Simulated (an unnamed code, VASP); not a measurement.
# ZrSe2 in two plane-wave programs, part 2 of 2

One calculation is typed for both programs; each brings its own data sets and cutoff. How far apart do they land?  Other levels of theory on this material are compared in a session of their own.

VASP 6.6.1 and the unnamed code.

So far. Step 2 (VASP: band structure, PBE): The run ends at a pressure of 1.02 GPa, with forces up to 0.092 eV/Å.

**5. VASP: band structure, PBE, spin-orbit coupling**

Level of this step: PBE, spin-orbit coupling; plane waves and PAW (Zr_sv, Se) (VASP).

The same path points are solved in both programs, so levels can be compared one by one.

File INCAR:

```
SYSTEM = ZrSe2
PREC = Accurate
ENCUT = 400
EDIFF = 1E-06
NELM = 100
ISMEAR = 0
SIGMA = 0.02
LREAL = .FALSE.
ALGO = Normal
GGA = PE
LNONCOLLINEAR = .TRUE.
MAGMOM = 0 0 0 0 0 0 0 0 0
NBANDS = 36
GGA_COMPAT = .FALSE.
LASPH = .TRUE.
LSORBIT = .TRUE.
LMAXMIX = 4
LORBIT = 11
LWAVE = .FALSE.
LCHARG = .FALSE.
KPAR = 4
```

File POSCAR:

```
ZrSe2
1.0
    3.8111525102      0.0000000000      0.0000000000
   -1.9055762551      3.3005548915      0.0000000000
    0.0000000000      0.0000000000      6.3999068900
Zr Se
1 2
Direct
    0.0000000000      0.0000000000      0.0000000000
    0.6666666700      0.3333333300      0.7558824100
    0.3333333300      0.6666666700      0.2441175900
```

File KPOINTS:

```
Automatic mesh
0
Gamma
5 5 3
0 0 0
```

File KPOINTS_OPT:

```
Line mode
16
Line-mode
Reciprocal
  0.00000000   0.00000000   0.00000000 GAMMA
  0.50000000   0.00000000   0.00000000 M

  0.50000000   0.00000000   0.00000000 M
  0.33333333   0.33333333   0.00000000 K

  0.33333333   0.33333333   0.00000000 K
  0.00000000   0.00000000   0.00000000 GAMMA

  0.00000000   0.00000000   0.00000000 GAMMA
  0.00000000   0.00000000   0.50000000 A

  0.00000000   0.00000000   0.50000000 A
  0.50000000   0.00000000   0.50000000 L

  0.50000000   0.00000000   0.50000000 L
  0.33333333   0.33333333   0.50000000 H

  0.33333333   0.33333333   0.50000000 H
  0.00000000   0.00000000   0.50000000 A

  0.50000000   0.00000000   0.50000000 L
  0.50000000   0.00000000   0.00000000 M

  0.33333333   0.33333333   0.00000000 K
  0.33333333   0.33333333   0.50000000 H
```

The projector-augmented-wave data sets are Zr_sv and Se (PBE family, release 64).

The run is started by

```console
mpirun -np 4 vasp_ncl
```

Numbers of over 12 decimals in the logs are rounded to 6 here.

The log of the run:

```text
[... set-up lines as in an earlier step ...]
 entering main loop
       N       E                     dE             d eps       ncg     rms          rms(c)
DAV:   1     0.156673432842E+03    0.15667E+03   -0.96363E+03   888   0.987E+02
DAV:   2    -0.876146588146E+01   -0.16543E+03   -0.15762E+03  1084   0.269E+02
DAV:   3    -0.206258013415E+02   -0.11864E+02   -0.11740E+02  1264   0.613E+01
DAV:   4    -0.213436304507E+02   -0.71783E+00   -0.71540E+00  1312   0.118E+01
[...]
DAV:  13    -0.196588324209E+02   -0.84728E-05   -0.12699E-05   940   0.208E-02    0.641E-03
DAV:  14    -0.196588336770E+02   -0.12560E-05   -0.86342E-07   852   0.572E-03    0.383E-03
DAV:  15    -0.196588341504E+02   -0.47340E-06   -0.38740E-07   680   0.361E-03
   1 F= -.19658834E+02 E0= -.19658834E+02  d E =-.123428E-12  mag=     0.0000     0.0000     0.0000
 Start KPOINTS_OPT (optional k-point list driver)
k-point batch [1-12\144]
       N       E                     dE             ncg
DAV:   1    -0.775771630800E+03   -0.28957E+04      896
DAV:   2    -0.279219266382E+04   -0.20164E+04     1072
DAV:   3    -0.294489348723E+04   -0.15270E+03     1212
DAV:   4    -0.295648028626E+04   -0.11587E+02     1344
DAV:   5    -0.295677476559E+04   -0.29448E+00     1164
DAV:   6    -0.295677857152E+04   -0.38059E-02     1276
DAV:   7    -0.295677871010E+04   -0.13859E-03     1180
DAV:   8    -0.295677871207E+04   -0.19703E-05     1168
DAV:   9    -0.295677871211E+04   -0.34307E-07      712
[...]
k-point batch [133-144\144]
       N       E                     dE             ncg
DAV:   1    -0.111406267237E+04   -0.10021E+05      936
DAV:   2    -0.290250543141E+04   -0.17884E+04     1032
DAV:   3    -0.303587517999E+04   -0.13337E+03     1348
DAV:   4    -0.304187139421E+04   -0.59962E+01     1220
DAV:   5    -0.304203091460E+04   -0.15952E+00     1212
DAV:   6    -0.304203247050E+04   -0.15559E-02     1124
DAV:   7    -0.304203251115E+04   -0.40647E-04     1244
DAV:   8    -0.304203251190E+04   -0.74912E-06      908
```

OUTCAR, selected parts (step 5):

```text
  Total        0.2758115      0.2758115      0.6103534     -0.0000000      0.0000000      0.0000000
  in kB        5.4891613      5.4891613     12.1471673     -0.0000000      0.0000000      0.0000000
  external PRESSURE =       7.7084966 kB  Pullay stress =       0.0000000 kB

 POSITION                                       TOTAL-FORCE (eV/Angst)
 -----------------------------------------------------------------------------------
      0.00000      0.00000      0.00000         0.000000      0.000000      0.000000
      1.90558      1.10018      4.83758         0.000000     -0.000000     -0.115739
     -0.00000      2.20037      1.56233        -0.000000      0.000000      0.115739
 -----------------------------------------------------------------------------------
    total drift:                                0.000000      0.000000      0.000000

  FREE ENERGIE OF THE ION-ELECTRON SYSTEM (eV)
  ---------------------------------------------------
  free  energy   TOTEN  =       -19.6588341504 eV

  energy  without entropy=      -19.6588341504  energy(sigma->0) =      -19.65883415

 magnetization (x)
# of ion       s       p       d       tot
------------------------------------------
    1       -0.000   0.000   0.000  -0.000
    2        0.000  -0.000   0.000  -0.000
    3        0.000   0.000   0.000   0.000
--------------------------------------------------
tot          0.000   0.000   0.000   0.000

 magnetization (y)
# of ion       s       p       d       tot
------------------------------------------
    1        0.000   0.000   0.000   0.000
    2       -0.000   0.000   0.000  -0.000
    3       -0.000   0.000   0.000  -0.000
--------------------------------------------------
tot         -0.000   0.000   0.000  -0.000

 magnetization (z)
# of ion       s       p       d       tot
------------------------------------------
    1        0.000   0.000  -0.000   0.000
    2        0.000   0.000   0.000   0.000
    3        0.000   0.000   0.000   0.000
--------------------------------------------------
tot          0.000   0.000  -0.000   0.000

[... 1 part as in an earlier step ...]

[... 2 further parts left out ...]
[key lines of the parts left out:]
E-fermi :   4.2152
```

The run ends at a pressure of 0.77 GPa, with forces up to 0.12 eV/Å.

**6. The unnamed code: band structure, PBE, spin-orbit coupling**

The same cell, functional, mesh and smearing now go to the unnamed code, which takes its cutoff from its data sets.

File input.yaml:

```yaml
crystal:
  lattice:
    - [3.8111525102, 0.0, 0.0]
    - [-1.9055762551, 3.3005548915, 0.0]
    - [0.0, 0.0, 6.39990689]
  atoms:
    - { symbol: Zr, position: [0.0, 0.0, 0.0] }
    - { symbol: Se, position: [0.66666667, 0.33333333, 0.75588241] }
    - { symbol: Se, position: [0.33333333, 0.66666667, 0.24411759] }
hamiltonian:
  xc: pbe
  pseudopotentials: { kind: paw_fr }
magnetization:
  noncollinear: true
  spin_orbit: true
kpoints:
  mp_grid: { grid: [5, 5, 3] }
  band_path:
    path:
      - [0.0, 0.0, 0.0]
      - [0.13333, 0.0, 0.0]
      - [0.3, 0.0, 0.0]
      - [0.46667, 0.0, 0.0]
      - [0.46667, 0.06667, 0.0]
      - [0.41111, 0.17778, 0.0]
      - [0.35556, 0.28889, 0.0]
      - [0.28889, 0.28889, 0.0]
      - [0.17778, 0.17778, 0.0]
      - [0.06667, 0.06667, 0.0]
      - [0.0, 0.0, 0.03333]
      - [0.0, 0.0, 0.2]
      - [0.0, 0.0, 0.36667]
      - [0.0, 0.0, 0.5]
      - [0.16667, 0.0, 0.5]
      - [0.3, 0.0, 0.5]
      - [0.46667, 0.0, 0.5]
      - [0.5, 0.0, 0.5]
      - [0.46667, 0.06667, 0.5]
      - [0.41111, 0.17778, 0.5]
      - [0.35556, 0.28889, 0.5]
      - [0.28889, 0.28889, 0.5]
      - [0.17778, 0.17778, 0.5]
      - [0.06667, 0.06667, 0.5]
      - [0.5, 0.0, 0.46667]
      - [0.5, 0.0, 0.3]
      - [0.5, 0.0, 0.13333]
      - [0.33333, 0.33333, 0.0]
      - [0.33333, 0.33333, 0.16667]
      - [0.33333, 0.33333, 0.33333]
      - [0.33333, 0.33333, 0.5]
    npoints: 1
scf:
  occupations: { method: gaussian, width: 0.02 }
  n_extra_bands: 14
output:
  forces: true
  stress: true
  eigenvalues: true
```

The run is started by

```console
dft run input.yaml --threads 2 --pin off --max-ram 4608MiB --backend cpu --events-out ev --progress --plain --runs-dir out
```

The log of the run:

```text
[...]
non-collinear run that drives no moment, with spin-orbit: no starting moment large enough to seed its density (crystal.atoms[].spin), no starting occupations that ask for one, no magnetisation constraint and no magnetic field, so the semilocal B_xc is pinned to zero
Crystal: 3 atoms, lattice volume = 80.504 Å³
[...]
k-point 0: bands = [... 40 lower, 8.1739, 8.1739, 8.2520, 8.2520, 9.1799, 9.1799, 9.1896, 9.1896, ... 10 higher]
  k-point 1: bands = [... 40 lower, 7.8733, 7.8733, 8.1626, 8.1626, 9.1693, 9.1693, 9.1756, 9.1756, ... 10 higher]
  k-point 2: bands = [... 40 lower, 7.2404, 7.2404, 7.8168, 7.8168, 9.1066, 9.1066, 10.0506, 10.0506, ... 10 higher]
  k-point 11: bands = [... 40 lower, 6.0003, 6.0003, 6.5769, 6.5769, 9.4491, 9.4491, 10.5373, 10.5373, ... 10 higher]
[key lines of the parts left out:]
SCF converged after 9 iterations
Magnetization: |M| = 0.0000 μB,  M = (+0.0000, +0.0000, +0.0000) μB
Free energy (F): -15127.207127 eV
Fermi energy:    8.425148 eV
P = ⅓ Tr σ = 0.7342 GPa (7.342 kbar)
```

Wall time 6.8 s (2 threads of Intel Xeon 6975P-C (Granite Rapids), shared host); peak memory 0.64 GiB.

**7. Side by side**

What differs besides the data sets and the points named for the pairs above, as far as they apply: spin-orbit coupling enters by fully relativistic files in the unnamed code and inside the spheres in VASP; the data sets hold 44 valence electrons in the unnamed code (fully relativistic PAW (standard-fr) files) and 24 in VASP. Total energies have different zeros and are not compared.

Compared:

| quantity | unnamed code | VASP | difference |
| --- | --- | --- | --- |
| pressure (GPa) | 0.73 | 0.77 | -0.04 |
| gap over the path points (eV) | 0.265 | 0.263 | +0.003 |

Forces (eV/Å; atoms numbered as in POSCAR):

| atom | unnamed code x, y, z | VASP x, y, z |
| --- | --- | --- |
| Zr1 | 0.000, 0.000, 0.000 | 0.000, 0.000, 0.000 |
| Se2 | 0.000, 0.000, -0.096 | 0.000, 0.000, -0.116 |
| Se3 | 0.000, 0.000, 0.096 | 0.000, 0.000, 0.116 |

Levels at points of the path, from each program's valence-band top (eV; 8 filled, then empty):

| k (reciprocal lattice) | unnamed code | VASP |
| --- | --- | --- |
| 0.000 0.000 0.000 | -2.69 -2.69 -0.52 -0.52 -0.08 -0.08 0.00 0.00 0.93 0.93 0.94 0.94 1.44 1.44 | -2.69 -2.69 -0.51 -0.51 -0.08 -0.08 0.00 0.00 0.92 0.92 0.93 0.93 1.43 1.43 |
| 0.133 0.000 0.000 | -2.66 -2.66 -1.40 -1.40 -0.69 -0.69 -0.22 -0.22 0.98 0.98 1.48 1.48 1.73 1.73 | -2.66 -2.66 -1.40 -1.40 -0.69 -0.69 -0.22 -0.22 0.98 0.98 1.48 1.48 1.72 1.72 |
| 0.300 0.000 0.000 | -3.14 -3.14 -2.52 -2.52 -1.34 -1.34 -1.04 -1.04 0.65 0.65 2.12 2.12 2.36 2.36 | -3.14 -3.14 -2.52 -2.52 -1.34 -1.34 -1.04 -1.04 0.65 0.65 2.12 2.12 2.36 2.36 |
| 0.467 0.000 0.000 | -2.76 -2.76 -2.55 -2.55 -2.09 -2.09 -1.36 -1.36 0.45 0.45 2.36 2.36 2.71 2.71 | -2.75 -2.75 -2.55 -2.55 -2.08 -2.08 -1.36 -1.36 0.45 0.45 2.35 2.35 2.71 2.71 |
| 0.467 0.067 0.000 | -2.71 -2.71 -2.54 -2.54 -2.07 -2.07 -1.59 -1.59 0.65 0.65 2.36 2.36 2.67 2.67 | -2.71 -2.71 -2.54 -2.54 -2.07 -2.07 -1.59 -1.59 0.65 0.65 2.35 2.35 2.67 2.67 |
| 0.411 0.178 0.000 | -2.67 -2.67 -2.48 -2.48 -2.44 -2.44 -1.85 -1.85 1.27 1.27 2.35 2.35 2.50 2.50 | -2.67 -2.67 -2.48 -2.48 -2.44 -2.44 -1.85 -1.85 1.27 1.27 2.35 2.35 2.50 2.50 |
| 0.356 0.289 0.000 | -3.39 -3.39 -2.40 -2.40 -2.37 -2.37 -1.86 -1.86 1.57 1.57 2.37 2.37 2.47 2.47 | -3.39 -3.39 -2.39 -2.39 -2.37 -2.37 -1.86 -1.86 1.57 1.57 2.37 2.37 2.47 2.47 |
| 0.289 0.289 0.000 | -3.23 -3.23 -2.47 -2.47 -2.41 -2.41 -1.78 -1.78 1.56 1.56 2.32 2.32 2.46 2.46 | -3.23 -3.23 -2.47 -2.47 -2.41 -2.41 -1.78 -1.78 1.56 1.56 2.32 2.32 2.46 2.46 |
| 0.178 0.178 0.000 | -3.24 -3.24 -2.44 -2.44 -1.99 -1.99 -0.93 -0.93 1.18 1.18 1.89 1.89 2.52 2.52 | -3.24 -3.24 -2.44 -2.44 -1.99 -1.99 -0.92 -0.92 1.18 1.18 1.89 1.89 2.52 2.52 |
| 0.067 0.067 0.000 | -2.68 -2.68 -1.15 -1.15 -0.65 -0.65 -0.20 -0.20 1.14 1.14 1.25 1.25 1.69 1.69 | -2.68 -2.68 -1.15 -1.15 -0.65 -0.65 -0.20 -0.20 1.13 1.13 1.25 1.25 1.68 1.68 |

The forces differ by 9.2 meV/Å r.m.s., which is 16.8 % of the r.m.s. force of 0.05 eV/Å (both taken over all components). Among the levels compared at these points, filled levels agree within 6 meV and empty ones within 4 meV. The unnamed code's pressure holds a Pulay correction of 0.02 GPa; VASP's holds none.

**8. What came out**

| Property | Result |
| --- | --- |
| difference in gap over the path points (band structure, PBE) | 0.0038 eV |
| r.m.s. force difference (band structure, PBE) | 8.8 meV/Å |
| difference in gap over the path points (band structure, PBE, spin-orbit coupling) | 0.0025 eV |
| r.m.s. force difference (band structure, PBE, spin-orbit coupling) | 9.2 meV/Å |

What this shows: The r.m.s. force difference is 9.2 meV/Å (band structure, PBE, spin-orbit coupling), within the 12 meV/Å picked in this series as the mark of a large difference. 11 further runs of this series are not shown here. How closely two codes agree says nothing of how well the functional describes the real material.

[Lines on the potential files, build, host, timing and source positions are cut from VASP's logs without a mark.]

[Logs are printed without paths, hosts, clocks, repeated set-up lines and the standing remarks that a program may print on its own settings, such as how far it seeks lower states.]

[Hosts, paths, dates, database ids (printed as entryN), source tags and the programs' standing remarks are cut or masked in the printed files.]
